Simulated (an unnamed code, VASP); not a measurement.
# Cross-check of CdCl2 between VASP and the unnamed code, part 2 of 3

Wanted: the spread between two codes on one cell, functional and k mesh.  The cell comes out of the VASP series on this material, whose earlier steps may have relaxed, scaled or displaced it; both programs get it as it stands.

VASP 6.6.1 and the unnamed code.

So far: Set-up; the unnamed code: zone-centre phonons, PBEsol.

## 3. VASP: zone-centre phonons, PBEsol

Level of this step: PBEsol; plane waves and PAW (Cd, Cl) (VASP).

The same cell, functional and mesh now go to VASP, with its own data sets and cutoff.

Lines of VASP's logs that name or quote its potential files are left out.

Contents of INCAR:

```
SYSTEM = CdCl2
PREC = Accurate
ENCUT = 400
EDIFF = 1E-08
NELM = 100
ISMEAR = 0
SIGMA = 0.02
LREAL = .FALSE.
ALGO = Normal
GGA = PS
NBANDS = 19
LORBIT = 11
LWAVE = .FALSE.
LCHARG = .FALSE.
KPAR = 4
IBRION = 8
LEPSILON = .TRUE.
```

Contents of POSCAR:

```
CdCl2
1.0
    1.9250000420      1.1113992930      5.8200000000
   -1.9250000420      1.1113992930      5.8200000000
    0.0000000000     -2.2227985850      5.8200000000
Cd Cl
1 2
Direct
    0.0000000000      0.0000000000      0.0000000000
    0.2525217022      0.2525217022      0.2525217022
    0.7474782978      0.7474782978      0.7474782978
```

Contents of KPOINTS:

```
Automatic mesh
0
Gamma
12 12 12
0 0 0
```

Potentials, in the order of the species: Cd and Cl (PBE family, release 64).

Run with:

```bash
> mpirun -np 4 vasp_std
```

The program printed:

```text
[banner, memory and clock lines left out]
running    4 mpi-ranks, on    1 nodes
 distrk:  each k-point on    1 cores,    4 groups
 distr:  one band on    1 cores,    1 groups

 POSCAR found type information on POSCAR CdCl
 POSCAR found :  2 types and       3 ions
|                                                                             |
|               ----> ADVICE to this user running VASP <----                  |
|                                                                             |
|     You enforced a specific xc type in the INCAR file but a different       |
|     [... a line on the potential file left out ...]
|     I HOPE YOU KNOW WHAT YOU ARE DOING!                                     |
|                                                                             |

 LDA part: xc-table for (Slater+PW92), standard interpolation
 POSCAR, INCAR and KPOINTS ok, starting setup
 FFT: planning ... GRIDC
 FFT: planning ... GRID_SOFT
 FFT: planning ... GRID
 WAVECAR not read
 entering main loop
       N       E                     dE             d eps       ncg     rms          rms(c)
DAV:   1     0.159800333939E+03    0.15980E+03   -0.11309E+04  7286   0.101E+03
DAV:   2     0.625216358992E+00   -0.15918E+03   -0.15432E+03  8723   0.268E+02
DAV:   3    -0.887494444144E+01   -0.95002E+01   -0.94701E+01  8408   0.678E+01
DAV:   4    -0.897369855154E+01   -0.98754E-01   -0.98720E-01  9263   0.724E+00
DAV:   5    -0.897499037826E+01   -0.12918E-02   -0.12918E-02  8865   0.789E-01    0.831E+00
DAV:   6    -0.845563287646E+01    0.51936E+00   -0.91369E-01  7987   0.139E+01    0.675E+00
DAV:   7    -0.841957405192E+01    0.36059E-01   -0.31773E-01  8325   0.432E+00    0.318E+00
DAV:   8    -0.841695574253E+01    0.26183E-02   -0.67516E-02  8120   0.313E+00    0.574E-01
DAV:   9    -0.841565111664E+01    0.13046E-02   -0.91281E-03  8207   0.136E+00    0.214E-01
DAV:  10    -0.841570813770E+01   -0.57021E-04   -0.79467E-04  8556   0.221E-01    0.413E-02
DAV:  11    -0.841570649888E+01    0.16388E-05   -0.10267E-04  8080   0.115E-01    0.220E-02
DAV:  12    -0.841571818495E+01   -0.11686E-04   -0.21357E-05  7576   0.397E-02    0.571E-03
DAV:  13    -0.841571845563E+01   -0.27068E-06   -0.23506E-06  9249   0.190E-02    0.448E-03
DAV:  14    -0.841571886385E+01   -0.40822E-06   -0.55169E-07  7396   0.560E-03    0.224E-03
DAV:  15    -0.841571884409E+01    0.19757E-07   -0.30767E-08  7328   0.187E-03    0.712E-04
DAV:  16    -0.841571883048E+01    0.13607E-07   -0.12522E-08  5964   0.695E-04    0.319E-04
DAV:  17    -0.841571883382E+01   -0.33360E-08   -0.18239E-09  5959   0.312E-04
   1 F= -.84157188E+01 E0= -.84157188E+01  d E =-.537742E-21
 Linear response reoptimize wavefunctions to high precision
DAV:   1    -0.841571883371E+01    0.10823E-09   -0.35371E-10  5007   0.173E-04
DAV:   2    -0.841571883372E+01   -0.11369E-10   -0.26502E-11  3858   0.414E-05
 Linear response G [H, r] |phi>, progress :
  Direction:   1
       N       E                     dE             d eps       ncg     rms
RMM:   1    -0.112220003163E+03   -0.11222E+03    0.69702E+00 14458   0.825E+01
RMM:   2    -0.106534159259E+03    0.56858E+01   -0.82478E+00 12293   0.192E+01
RMM:   3    -0.106609294342E+03   -0.75135E-01   -0.17176E-01 12132   0.268E+00
RMM:   4    -0.106611750489E+03   -0.24561E-02   -0.33203E-03 12864   0.359E-01
RMM:   5    -0.106611794009E+03   -0.43521E-04   -0.13647E-04 13139   0.602E-02
RMM:   6    -0.106611794734E+03   -0.72496E-06   -0.21688E-05 13280   0.106E-02
RMM:   7    -0.106611794586E+03    0.14822E-06   -0.15848E-05 13361   0.204E-03
RMM:   8    -0.106611794614E+03   -0.28077E-07   -0.13538E-05 12556   0.458E-04
RMM:   9    -0.106611794589E+03    0.25056E-07   -0.17058E-05  8724   0.172E-04
RMM:  10    -0.106611794584E+03    0.51367E-08   -0.26294E-05  6986   0.134E-04
RMM:  11    -0.106611794212E+03    0.37220E-06   -0.35454E-05  6620   0.130E-04
RMM:  12    -0.106611793790E+03    0.42134E-06   -0.16873E-05  6223   0.131E-04
RMM:  13    -0.106611793888E+03   -0.98008E-07    0.44338E-06  5957   0.131E-04
 Linear response G [H, r] |phi>, progress :
  Direction:   2
       N       E                     dE             d eps       ncg     rms
RMM:   1    -0.109370169883E+03   -0.10937E+03    0.36419E+01 14367   0.825E+01
RMM:   2    -0.104503767371E+03    0.48664E+01   -0.82742E+00 12355   0.191E+01
RMM:   3    -0.104565493507E+03   -0.61726E-01   -0.16484E-01 12093   0.260E+00
RMM:   4    -0.104567266946E+03   -0.17734E-02   -0.30203E-03 12895   0.353E-01
RMM:   5    -0.104567306047E+03   -0.39101E-04   -0.88040E-05 13175   0.574E-02
RMM:   6    -0.104567305628E+03    0.41893E-06    0.14967E-05 13239   0.995E-03
RMM:   7    -0.104567305261E+03    0.36713E-06    0.21158E-05 13362   0.190E-03
RMM:   8    -0.104567304618E+03    0.64335E-06    0.24233E-05 12503   0.434E-04
[...]
RMM:   8    -0.606022919467E+00   -0.63134E-04   -0.30091E-06 30198   0.877E-03    0.207E-03
RMM:   9    -0.606067526475E+00   -0.44607E-04    0.35241E-07 31216   0.343E-03    0.374E-04
RMM:  10    -0.606070415986E+00   -0.28895E-05    0.96097E-07 32697   0.149E-03    0.423E-04
RMM:  11    -0.606069386326E+00    0.10297E-05    0.56828E-07 30914   0.562E-04    0.915E-05
RMM:  12    -0.606068489255E+00    0.89707E-06    0.25872E-07 27547   0.189E-04    0.334E-05
[...]
RMM:  11    -0.462447807385E+00   -0.55577E-05    0.12425E-07 12765   0.122E-03    0.179E-04
RMM:  12    -0.462444367460E+00    0.34399E-05    0.91802E-09 12699   0.463E-04    0.844E-05
RMM:  13    -0.462444124210E+00    0.24325E-06   -0.16784E-07 10383   0.116E-04    0.374E-05
RMM:  14    -0.462443327374E+00    0.79684E-06   -0.47819E-08  5767   0.441E-05    0.878E-06
 change of polarisation eV/A/(eV/A) component  3 :    -0.060    -0.001     0.844
 dielectric tensor                  component  3 :    -0.146    -0.002     3.045
 Linear response DOF=           4
 Linear response progress:
  Degree of freedom:   1/  4
       N       E                     dE             d eps       ncg     rms          rms(c)
RMM:   1    -0.432337854371E+00   -0.43234E+00   -0.21345E-01 30575   0.296E+00
RMM:   2    -0.432416509133E+00   -0.78655E-04   -0.23134E-03 28104   0.329E-01    0.104E-01
RMM:   3    -0.431793839538E+00    0.62267E-03   -0.97076E-05 31510   0.646E-02    0.559E-02
RMM:   4    -0.431147389997E+00    0.64645E-03   -0.55083E-05 31293   0.487E-02    0.112E-02
RMM:   5    -0.431044184416E+00    0.10321E-03   -0.15968E-06 29644   0.907E-03    0.298E-03
RMM:   6    -0.431061599358E+00   -0.17415E-04   -0.29937E-07 32026   0.335E-03    0.639E-04
RMM:   7    -0.431066498952E+00   -0.48996E-05   -0.24945E-08 32363   0.102E-03    0.941E-05
RMM:   8    -0.431065635658E+00    0.86329E-06    0.95795E-09 31446   0.175E-04    0.470E-05
RMM:   9    -0.431065948435E+00   -0.31278E-06   -0.99737E-09 32079   0.997E-05    0.147E-05
RMM:  10    -0.431065912924E+00    0.35512E-07   -0.49022E-09 33198   0.264E-05    0.856E-06
RMM:  11    -0.431065919274E+00   -0.63503E-08    0.10877E-08 32783   0.165E-05    0.196E-06
 first order change of Fermi-energy  -0.26542E-02
 force on displaced ion       1 direction 1 :  -3.788   0.000   0.000
 Born effective charge ion    1 direction 1 :   2.641   0.000   0.000
 Linear response progress:
  Degree of freedom:   2/  4
       N       E                     dE             d eps       ncg     rms          rms(c)
RMM:   1    -0.444019834302E+00   -0.44402E+00   -0.21429E-01 12660   0.295E+00
RMM:   2    -0.443846561567E+00    0.17327E-03   -0.22922E-03 11407   0.333E-01    0.132E-01
RMM:   3    -0.442836873279E+00    0.10097E-02   -0.28270E-04 13147   0.885E-02    0.834E-02
RMM:   4    -0.442060185659E+00    0.77669E-03   -0.97092E-05 13309   0.527E-02    0.359E-02
RMM:   5    -0.441675461275E+00    0.38472E-03   -0.47636E-05 12520   0.394E-02    0.985E-03
RMM:   6    -0.441746275672E+00   -0.70814E-04   -0.42923E-06 12216   0.118E-02    0.152E-03
RMM:   7    -0.441753532930E+00   -0.72573E-05   -0.60187E-08 13168   0.173E-03    0.758E-04
RMM:   8    -0.441754380248E+00   -0.84732E-06   -0.82568E-08 12213   0.118E-03    0.142E-04
RMM:   9    -0.441754701608E+00   -0.32136E-06    0.67279E-09 13339   0.255E-04    0.879E-05
RMM:  10    -0.441754834286E+00   -0.13268E-06   -0.66689E-09 12582   0.146E-04    0.238E-05
RMM:  11    -0.441754781521E+00    0.52765E-07    0.20896E-10 13193   0.319E-05    0.768E-06
RMM:  12    -0.441754802439E+00   -0.20918E-07    0.34552E-10 13242   0.156E-05    0.170E-06
RMM:  13    -0.441754795398E+00    0.70410E-08    0.14940E-09 10738   0.580E-06    0.112E-06
 first order change of Fermi-energy  -0.33208E-04
 force on displaced ion       1 direction 3 :   0.000  -0.000  -6.546
 Born effective charge ion    1 direction 3 :   0.000   0.000   1.531
 Linear response progress:
  Degree of freedom:   3/  4
       N       E                     dE             d eps       ncg     rms          rms(c)
RMM:   1    -0.190078505998E+00   -0.19008E+00    0.18989E-02 78601   0.242E+00
RMM:   2    -0.190134873201E+00   -0.56367E-04   -0.19587E-03 51846   0.311E-01    0.111E-01
RMM:   3    -0.190499798361E+00   -0.36493E-03   -0.71069E-05 54059   0.534E-02    0.622E-02
RMM:   4    -0.190910365007E+00   -0.41057E-03   -0.50408E-05 52505   0.379E-02    0.962E-03
RMM:   5    -0.190843511460E+00    0.66854E-04   -0.31286E-06 58142   0.993E-03    0.225E-03
RMM:   6    -0.190848742393E+00   -0.52309E-05   -0.60173E-08 59402   0.135E-03    0.123E-03
RMM:   7    -0.190860893762E+00   -0.12151E-04   -0.87796E-08 54169   0.111E-03    0.334E-04
RMM:   8    -0.190859983606E+00    0.91016E-06    0.59891E-08 60073   0.288E-04    0.771E-05
RMM:   9    -0.190858741685E+00    0.12419E-05    0.12523E-07 58018   0.154E-04    0.361E-05
RMM:  10    -0.190859281373E+00   -0.53969E-06   -0.34933E-09 56138   0.470E-05    0.104E-05
RMM:  11    -0.190859400006E+00   -0.11863E-06    0.87857E-09 58040   0.234E-05    0.386E-06
RMM:  12    -0.190859367144E+00    0.32862E-07    0.22685E-08 55185   0.757E-06    0.136E-06
RMM:  13    -0.190859354162E+00    0.12982E-07   -0.44398E-09 49197   0.522E-06    0.532E-07
RMM:  14    -0.190859360673E+00   -0.65111E-08   -0.83849E-09 32366   0.359E-06    0.238E-07
 first order change of Fermi-energy   0.15765E+00
 force on displaced ion       2 direction 1 :  -2.058  -0.004   0.000
 Born effective charge ion    2 direction 1 :  -1.320   0.001   0.000
 Linear response progress:
  Degree of freedom:   4/  4
       N       E                     dE             d eps       ncg     rms          rms(c)
RMM:   1    -0.213091973214E+00   -0.21309E+00    0.84128E-03 16539   0.239E+00
RMM:   2    -0.212116883358E+00    0.97509E-03   -0.20698E-03 11228   0.319E-01    0.164E-01
RMM:   3    -0.212227296316E+00   -0.11041E-03   -0.12061E-04 12268   0.620E-02    0.878E-02
RMM:   4    -0.212381557534E+00   -0.15426E-03   -0.37171E-05 12663   0.299E-02    0.243E-02
RMM:   5    -0.212396338753E+00   -0.14781E-04   -0.57296E-06 12551   0.129E-02    0.585E-03
RMM:   6    -0.212379786516E+00    0.16552E-04   -0.57903E-07 12476   0.317E-03    0.224E-03
RMM:   7    -0.212380683476E+00   -0.89696E-06   -0.15678E-07 12295   0.157E-03    0.423E-04
RMM:   8    -0.212383144684E+00   -0.24612E-05   -0.31629E-08 12201   0.670E-04    0.171E-04
RMM:   9    -0.212382738666E+00    0.40602E-06   -0.28711E-08 12406   0.264E-04    0.532E-05
RMM:  10    -0.212382587442E+00    0.15122E-06   -0.70123E-09 13061   0.658E-05    0.136E-05
RMM:  11    -0.212382660559E+00   -0.73117E-07   -0.52337E-08 11861   0.261E-05    0.516E-06
RMM:  12    -0.212382661433E+00   -0.87360E-09    0.22839E-09 12720   0.147E-05    0.127E-06
 first order change of Fermi-energy  -0.45627E+00
 force on displaced ion       2 direction 3 :   0.000  -0.000  -4.827
 Born effective charge ion    2 direction 3 :   0.000  -0.000  -0.765
 Born effective charges drift removed
 Linear response finished
```

(Continued in part 3 of 3.)

[Lines on the potential files, build, host, timing and source positions are cut from VASP's logs without a mark.]

[Logs are printed without paths, hosts, clocks, repeated set-up lines and the standing remarks that a program may print on its own settings, such as how far it seeks lower states.]

[Hosts, paths, dates, database ids (printed as entryN), source tags and the programs' standing remarks are cut or masked in the printed files.]
